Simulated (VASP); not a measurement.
# BaGePt (P2_13) in VASP: single point with r2SCAN

Aim: the single point of BaGePt with r2SCAN.

All numbers are computed with VASP 6.6.1; they aren't measurements. Logs are shortened: lines on timing, memory, paths and dates and some standing lists are left out, and cuts for length are marked.

## 1. The cell of the first run

Symmetry: P2_13, No. 198, cubic system. The conventional cell has a = 6.792 Å, b = 6.792 Å, c = 6.792 Å, α = 90.00°, β = 90.00°, γ = 90.00°. Within 4.2 Å of Ba (site symmetry 3) lie 7 Pt at 3.19 to 4.04 Å and 7 Ge at 3.46 to 3.79 Å and 6 Ba at 4.17 Å. Within 3.2 Å of Ge (site symmetry 3) lie 3 Pt at 2.44 Å. Pt (site symmetry 3) has 3 Ge at 2.44 Å and 1 Ba at 3.19 Å within 3.2 Å.

## 2. Single point, r2SCAN

POSCAR

```
BaGePt
1.0
    6.7918803900      0.0000000000      0.0000000000
    0.0000000000      6.7918803900      0.0000000000
    0.0000000000      0.0000000000      6.7918803900
Ba Ge Pt
4 4 4
Direct
    0.1378007200      0.1378007200      0.1378007200
    0.3621992800      0.8621992800      0.6378007200
    0.6378007200      0.3621992800      0.8621992800
    0.8621992800      0.6378007200      0.3621992800
    0.8434831900      0.8434831900      0.8434831900
    0.6565168100      0.1565168100      0.3434831900
    0.3434831900      0.6565168100      0.1565168100
    0.1565168100      0.3434831900      0.6565168100
    0.4089885800      0.4089885800      0.4089885800
    0.0910114200      0.5910114200      0.9089885800
    0.9089885800      0.0910114200      0.5910114200
    0.5910114200      0.9089885800      0.0910114200
```

INCAR.step1

```
PREC = Accurate
ENCUT = 520
ISMEAR = -1
SIGMA = 0.1
LREAL = F
LASPH = T
NELM = 100
NBANDS = 80
GGA = PE
ALGO = Normal
EDIFF = 1E-4
LWAVE = T
LCHARG = F
```

INCAR.step2

```
PREC = Accurate
ENCUT = 520
EDIFF = 1E-6
ISMEAR = -1
SIGMA = 0.1
LREAL = F
LASPH = T
NELM = 100
ALGO = Normal
ISIF = 2
LWAVE = F
LCHARG = F
METAGGA = R2SCAN
LMIXTAU = T
NBANDS = 80
ISTART = 1
```

KPOINTS

```
regular mesh
0
Gamma
  5 5 5
```

Potentials or basis: VASP PAW PBE potentials, release 64 (Ba_sv, Ge_d, Pt).

Run with:

```bash
$ cat potpaw_PBE.64/Ba_sv/POTCAR potpaw_PBE.64/Ge_d/POTCAR potpaw_PBE.64/Pt/POTCAR > POTCAR
$ cp INCAR.step1 INCAR
$ mpirun -np 1 vasp_std > vasp.out
$ cp INCAR.step2 INCAR
$ mpirun -np 1 vasp_std > vasp.out
```

OUTCAR:

```text
PREC = Accurate
   ENCUT = 520
   EDIFF = 1E-6
   ISMEAR = -1
   LREAL = F
   LASPH = T
   NELM = 100
   ISIF = 2
   METAGGA = R2SCAN
   ISTART = 1

 ion  position               nearest neighbor table
   1  0.138  0.138  0.138-   9 3.19   5 3.46  10 3.46  11 3.46  12 3.46   7 3.56   8 3.56   6 3.56
                             8 3.79   6 3.79   7 3.79  11 4.04  10 4.04  12 4.04   2 4.17   4 4.17
   2  0.362  0.862  0.638-  10 3.19   6 3.46   9 3.46  12 3.46  11 3.46   7 3.56   8 3.56   5 3.56
                             7 3.79   8 3.79   5 3.79  12 4.04   9 4.04  11 4.04   1 4.17   4 4.17
   3  0.638  0.362  0.862-  11 3.19   7 3.46   9 3.46  12 3.46  10 3.46   5 3.56   8 3.56   6 3.56
                             8 3.79   6 3.79   5 3.79  12 4.04   9 4.04  10 4.04   4 4.17   4 4.17
   4  0.862  0.638  0.362-  12 3.19   8 3.46  11 3.46  10 3.46   9 3.46   7 3.56   5 3.56   6 3.56
                             6 3.79   5 3.79   7 3.79   9 4.04  11 4.04  10 4.04   3 4.17   3 4.17
   5  0.843  0.843  0.843-  10 2.44  11 2.44  12 2.44   1 3.46   2 3.56   3 3.56   4 3.56   3 3.79
                             4 3.79   2 3.79
   6  0.657  0.157  0.343-   9 2.44  11 2.44  12 2.44   2 3.46   1 3.56   3 3.56   4 3.56   3 3.79
                             4 3.79   1 3.79
   7  0.343  0.657  0.157-   9 2.44  10 2.44  12 2.44   3 3.46   2 3.56   1 3.56   4 3.56   4 3.79
                             2 3.79   1 3.79
   8  0.157  0.343  0.657-   9 2.44  10 2.44  11 2.44   4 3.46   2 3.56   3 3.56   1 3.56   2 3.79
                             1 3.79   3 3.79
   9  0.409  0.409  0.409-   6 2.44   7 2.44   8 2.44   1 3.19   3 3.46   2 3.46   4 3.46   3 4.04
                             2 4.04   4 4.04
  10  0.091  0.591  0.909-   5 2.44   7 2.44   8 2.44   2 3.19   4 3.46   1 3.46   3 3.46   1 4.04
                             3 4.04   4 4.04
  11  0.909  0.091  0.591-   5 2.44   6 2.44   8 2.44   3 3.19   4 3.46   1 3.46   2 3.46   1 4.04
                             4 4.04   2 4.04
  12  0.591  0.909  0.091-   5 2.44   6 2.44   7 2.44   4 3.19   2 3.46   3 3.46   1 3.46   2 4.04
                             1 4.04   3 4.04

  LATTYP: Found a simple cubic cell.
 ALAT       =     6.7918803900

  Lattice vectors:

 A1 = (   6.7918803900,   0.0000000000,   0.0000000000)
 A2 = (   0.0000000000,   6.7918803900,   0.0000000000)
 A3 = (   0.0000000000,   0.0000000000,   6.7918803900)

Analysis of symmetry for initial positions (statically):
=====================================================================
 Subroutine PRICEL returns:
 Original cell was already a primitive cell.

 Routine SETGRP: Setting up the symmetry group for a
 simple cubic supercell.

 Subroutine GETGRP returns: Found 12 space group operations
 (whereof  3 operations were pure point group operations)
 out of a pool of 48 trial point group operations.

The static configuration has the point symmetry C_3 .
 The point group associated with its full space group is T   .

Analysis of symmetry for dynamics (positions and initial velocities):
=====================================================================
 Subroutine PRICEL returns:
 Original cell was already a primitive cell.

 Routine SETGRP: Setting up the symmetry group for a
 simple cubic supercell.

 Subroutine GETGRP returns: Found 12 space group operations
 (whereof  3 operations were pure point group operations)
 out of a pool of 48 trial point group operations.

The dynamic configuration has the point symmetry C_3 .
 The point group associated with its full space group is T   .

 Subroutine INISYM returns: Found 12 space group operations
 (whereof  3 operations are pure point group operations),
 and found     1 'primitive' translations

----------------------------------------------------------------------------------------

                                     Primitive cell

  volume of cell :     313.3070

  direct lattice vectors                    reciprocal lattice vectors
     6.791880390  0.000000000  0.000000000     0.147234631  0.000000000  0.000000000
     0.000000000  6.791880390  0.000000000     0.000000000  0.147234631  0.000000000
     0.000000000  0.000000000  6.791880390     0.000000000  0.000000000  0.147234631

  length of vectors
     6.791880390  6.791880390  6.791880390     0.147234631  0.147234631  0.147234631

  position of ions in fractional coordinates (direct lattice)
     0.137800720  0.137800720  0.137800720
     0.362199280  0.862199280  0.637800720
[... 39 lines left out ...]
     0.000000000  0.000000000  0.029446926     0.000000000  0.000000000  0.200000000

  Length of vectors
     0.029446926  0.029446926  0.029446926

  Shift w.r.t. Gamma in fractional coordinates (k-lattice)
     0.000000000  0.000000000  0.000000000

 Subroutine IBZKPT returns following result:
 ===========================================

 Found     11 irreducible k-points:

 Following reciprocal coordinates:
            Coordinates               Weight
  0.000000  0.000000  0.000000      1.000000
  0.200000  0.000000  0.000000      6.000000
  0.400000  0.000000  0.000000      6.000000
  0.200000  0.200000  0.000000     12.000000
  0.400000  0.200000  0.000000     12.000000
 -0.200000  0.400000  0.000000     12.000000
  0.400000  0.400000  0.000000     12.000000
  0.200000  0.200000  0.200000      8.000000
  0.400000  0.200000  0.200000     24.000000
  0.400000  0.400000  0.200000     24.000000
  0.400000  0.400000  0.400000      8.000000
   k-points           NKPTS =     11   k-points in BZ     NKDIM =     11   number of bands    NBANDS=     80
   number of dos      NEDOS =    301   number of ions     NIONS =     12
   total plane-waves  NPLWV = 157464
   dimension x,y,z NGX =    54 NGY =   54 NGZ =   54
   dimension x,y,z NGXF=   108 NGYF=  108 NGZF=  108
   ions per type =               4   4   4
   NGX,Y,Z   is equivalent  to a cutoff of  13.22, 13.22, 13.22 a.u.
   NGXF,Y,Z  is equivalent  to a cutoff of  26.44, 26.44, 26.44 a.u.
 SYSTEM =  unknown system
   PREC   = accura    normal or accurate (medium, high low for compatibility)
   ISTART =      1    job   : 0-new  1-cont  2-samecut
   ICHARG =      0    charge: 1-file 2-atom 10-const
   ISPIN  =      1    spin polarized calculation?
   LNONCOLLINEAR =      F non collinear calculations
   LSORBIT =      F    spin-orbit coupling
   LASPH  =      T    aspherical Exc in radial PAW
   ENCUT  =  520.0 eV  38.22 Ry    6.18 a.u.  12.63 12.63 12.63*2*pi/ulx,y,z
   NELM   =    100;   NELMIN=  2; NELMDL=  0     # of ELM steps
   EDIFF  = 0.1E-05   stopping-criterion for ELM
   LREAL  =      F    real-space projection
   EDIFFG = 0.1E-04   stopping-criterion for IOM
   NSW    =      0    number of steps for IOM
   IBRION =     -1    ionic relax: 0-MD 1-quasi-New 2-CG
   NFREE  =      0    steps in history (QN), initial steepest desc. (CG)
   ISIF   =      2    stress and relaxation
   ISYM   =      2    0-nonsym 1-usesym 2-fastsym
   POTIM  = 0.5000    time-step for ionic-motion
   TEBEG  =    0.0;   TEEND  =   0.0 temperature during run
   PSTRESS=    0.0 pullay stress
   NELECT =     136.0000    total number of electrons
   NUPDOWN=      -1.0000    fix difference up-down
   EMIN   =  10.00;   EMAX   =-10.00  energy-range for DOS
   EFERMI =   0.00;   METHOD = LEGACY
   ISMEAR =    -1;   SIGMA  =   0.10  broadening in eV -4-tet -1-fermi 0-gaus
   EFERMI_NEDOS =   21; number of points for ismear=-14 and -15
   IALGO  =     38    algorithm
   IMIX   =      4    mixing-type and parameters
     AMIX     =   0.40;   BMIX     =  1.00
     AMIX_MAG =   1.60;   BMIX_MAG =  1.00
  volume/ion in A,a.u.               =      26.11       176.19
  Fermi-wavevector in a.u.,A,eV,Ry     =   1.239551  2.342412 20.905174  1.536487
  Thomas-Fermi vector in A             =   2.374030
   LORBIT       =      0    0 simple, 1 ext, 2 COOP (PROOUT), +10 PAW based schemes
   METAGGA = R2SCAN    functional components
   LHFCALC =     F    Hartree Fock is set to
   AEXX    =    0.0000 exact exchange contribution
   IVDW    =     0    specifies the selected vdW correction
   LEPSILON=     F    determine dielectric tensor
   LRPA    =     F    only Hartree local field effects (RPA)
 non-spin polarized calculation
  energy-cutoff  :      520.00
  volume of cell :      313.31
 maximum number of plane-waves:      8473
 NGX is ok and might be reduce to    54
   NGX = 25   NGY = 25   NGZ = 25

 number of electron     135.9999960 magnetization

 Free energy of the ion-electron system (eV)
  ---------------------------------------------------
  ext. energy  EPLUGINS =         0.00000000
  ---------------------------------------------------
  free energy    TOTEN  =      -379.29137223 eV

  energy without entropy =     -379.20505214  energy(sigma->0) =     -379.24821218

 E-fermi :   5.0360     XC(G=0): -10.8447

 val. band max:        5.0210837362   @ k =   0.4000   0.4000   0.4000
 cond. band min:       5.0857544603   @ k =   0.4000   0.4000   0.4000
 fundamental gap:      0.0646707241
 Fermi energy:         5.0360371908

 k-point     1 :       0.0000    0.0000    0.0000
  band No.  band energies     occupation
      1     -23.9254      2.00000
      2     -23.8540      2.00000
      3     -23.8540      2.00000
      4     -23.8540      2.00000
      5     -19.7962      2.00000
      6     -19.7939      2.00000
[... 902 lines left out ...]
     79       8.2189      0.00000
     80       8.5193      0.00000

------------------------ aborting loop because EDIFF is reached ----------------------------------------

  FORCE on cell =-STRESS in cart. coord.  units (eV):
  Direction    XX          YY          ZZ          XY          YZ          ZX
  --------------------------------------------------------------------------------------
  -------------------------------------------------------------------------------------
  Total        1.0566120      1.0566120      1.0566120     -0.0000000      0.0000000     -0.0000000
  in kB        5.4032619      5.4032619      5.4032619     -0.0000000      0.0000000     -0.0000000
  external PRESSURE =       5.4032619 kB  Pullay stress =       0.0000000 kB

 VOLUME and BASIS-vectors are now :
 -----------------------------------------------------------------------------
  energy-cutoff  :      520.00
  volume of cell :      313.31
      direct lattice vectors                 reciprocal lattice vectors
     6.791880390  0.000000000  0.000000000     0.147234631  0.000000000  0.000000000
     0.000000000  6.791880390  0.000000000     0.000000000  0.147234631  0.000000000
     0.000000000  0.000000000  6.791880390     0.000000000  0.000000000  0.147234631

 POSITION                                       TOTAL-FORCE (eV/Angst)
 -----------------------------------------------------------------------------------
      0.93593      0.93593      0.93593        -0.046656     -0.046656     -0.046656
      2.46001      5.85595      4.33187         0.046656      0.046656     -0.046656
      4.33187      2.46001      5.85595        -0.046656      0.046656      0.046656
      5.85595      4.33187      2.46001         0.046656     -0.046656      0.046656
      5.72884      5.72884      5.72884        -0.008884     -0.008884     -0.008884
      4.45898      1.06304      2.33290         0.008884      0.008884     -0.008884
      2.33290      4.45898      1.06304        -0.008884      0.008884      0.008884
      1.06304      2.33290      4.45898         0.008884     -0.008884      0.008884
      2.77780      2.77780      2.77780         0.016251      0.016251      0.016251
      0.61814      4.01408      6.17374        -0.016251     -0.016251      0.016251
      6.17374      0.61814      4.01408         0.016251     -0.016251     -0.016251
      4.01408      6.17374      0.61814        -0.016251      0.016251     -0.016251
 -----------------------------------------------------------------------------------
    total drift:                               -0.000000      0.000000     -0.000000

  FREE ENERGIE OF THE ION-ELECTRON SYSTEM (eV)
  ---------------------------------------------------
  free  energy   TOTEN  =      -379.2913722332 eV

  energy  without entropy=     -379.2050521351  energy(sigma->0) =     -379.24821218
```

Wall time 19 min (1 thread of Intel Xeon Platinum 8488C (Sapphire Rapids), shared host); peak memory 0.56 GiB.

What came out:

```yaml
Free_energy: -379.2914 eV
Pressure: 0.5 GPa
Largest_force: 0.081 eV/Å
Band_gap_on_the_k_mesh: zero (bands 68 and 69 overlap by 0.66 eV)
```

Forces on the atoms (eV/Å):
```
Ba  -0.047 -0.047 -0.047
Ba   0.047  0.047 -0.047
Ba  -0.047  0.047  0.047
Ba   0.047 -0.047  0.047
Ge  -0.009 -0.009 -0.009
Ge   0.009  0.009 -0.009
Ge  -0.009  0.009  0.009
Ge   0.009 -0.009  0.009
Pt   0.016  0.016  0.016
Pt  -0.016 -0.016  0.016
Pt   0.016 -0.016 -0.016
Pt  -0.016  0.016 -0.016
```

Caveat: the PAW data sets were made with another functional, which shifts forces and pressure a little; spin-orbit coupling is left out, which moves the levels of the heavy elements.

The gap in the log of VASP goes by the Fermi energy; the results here count the filled bands.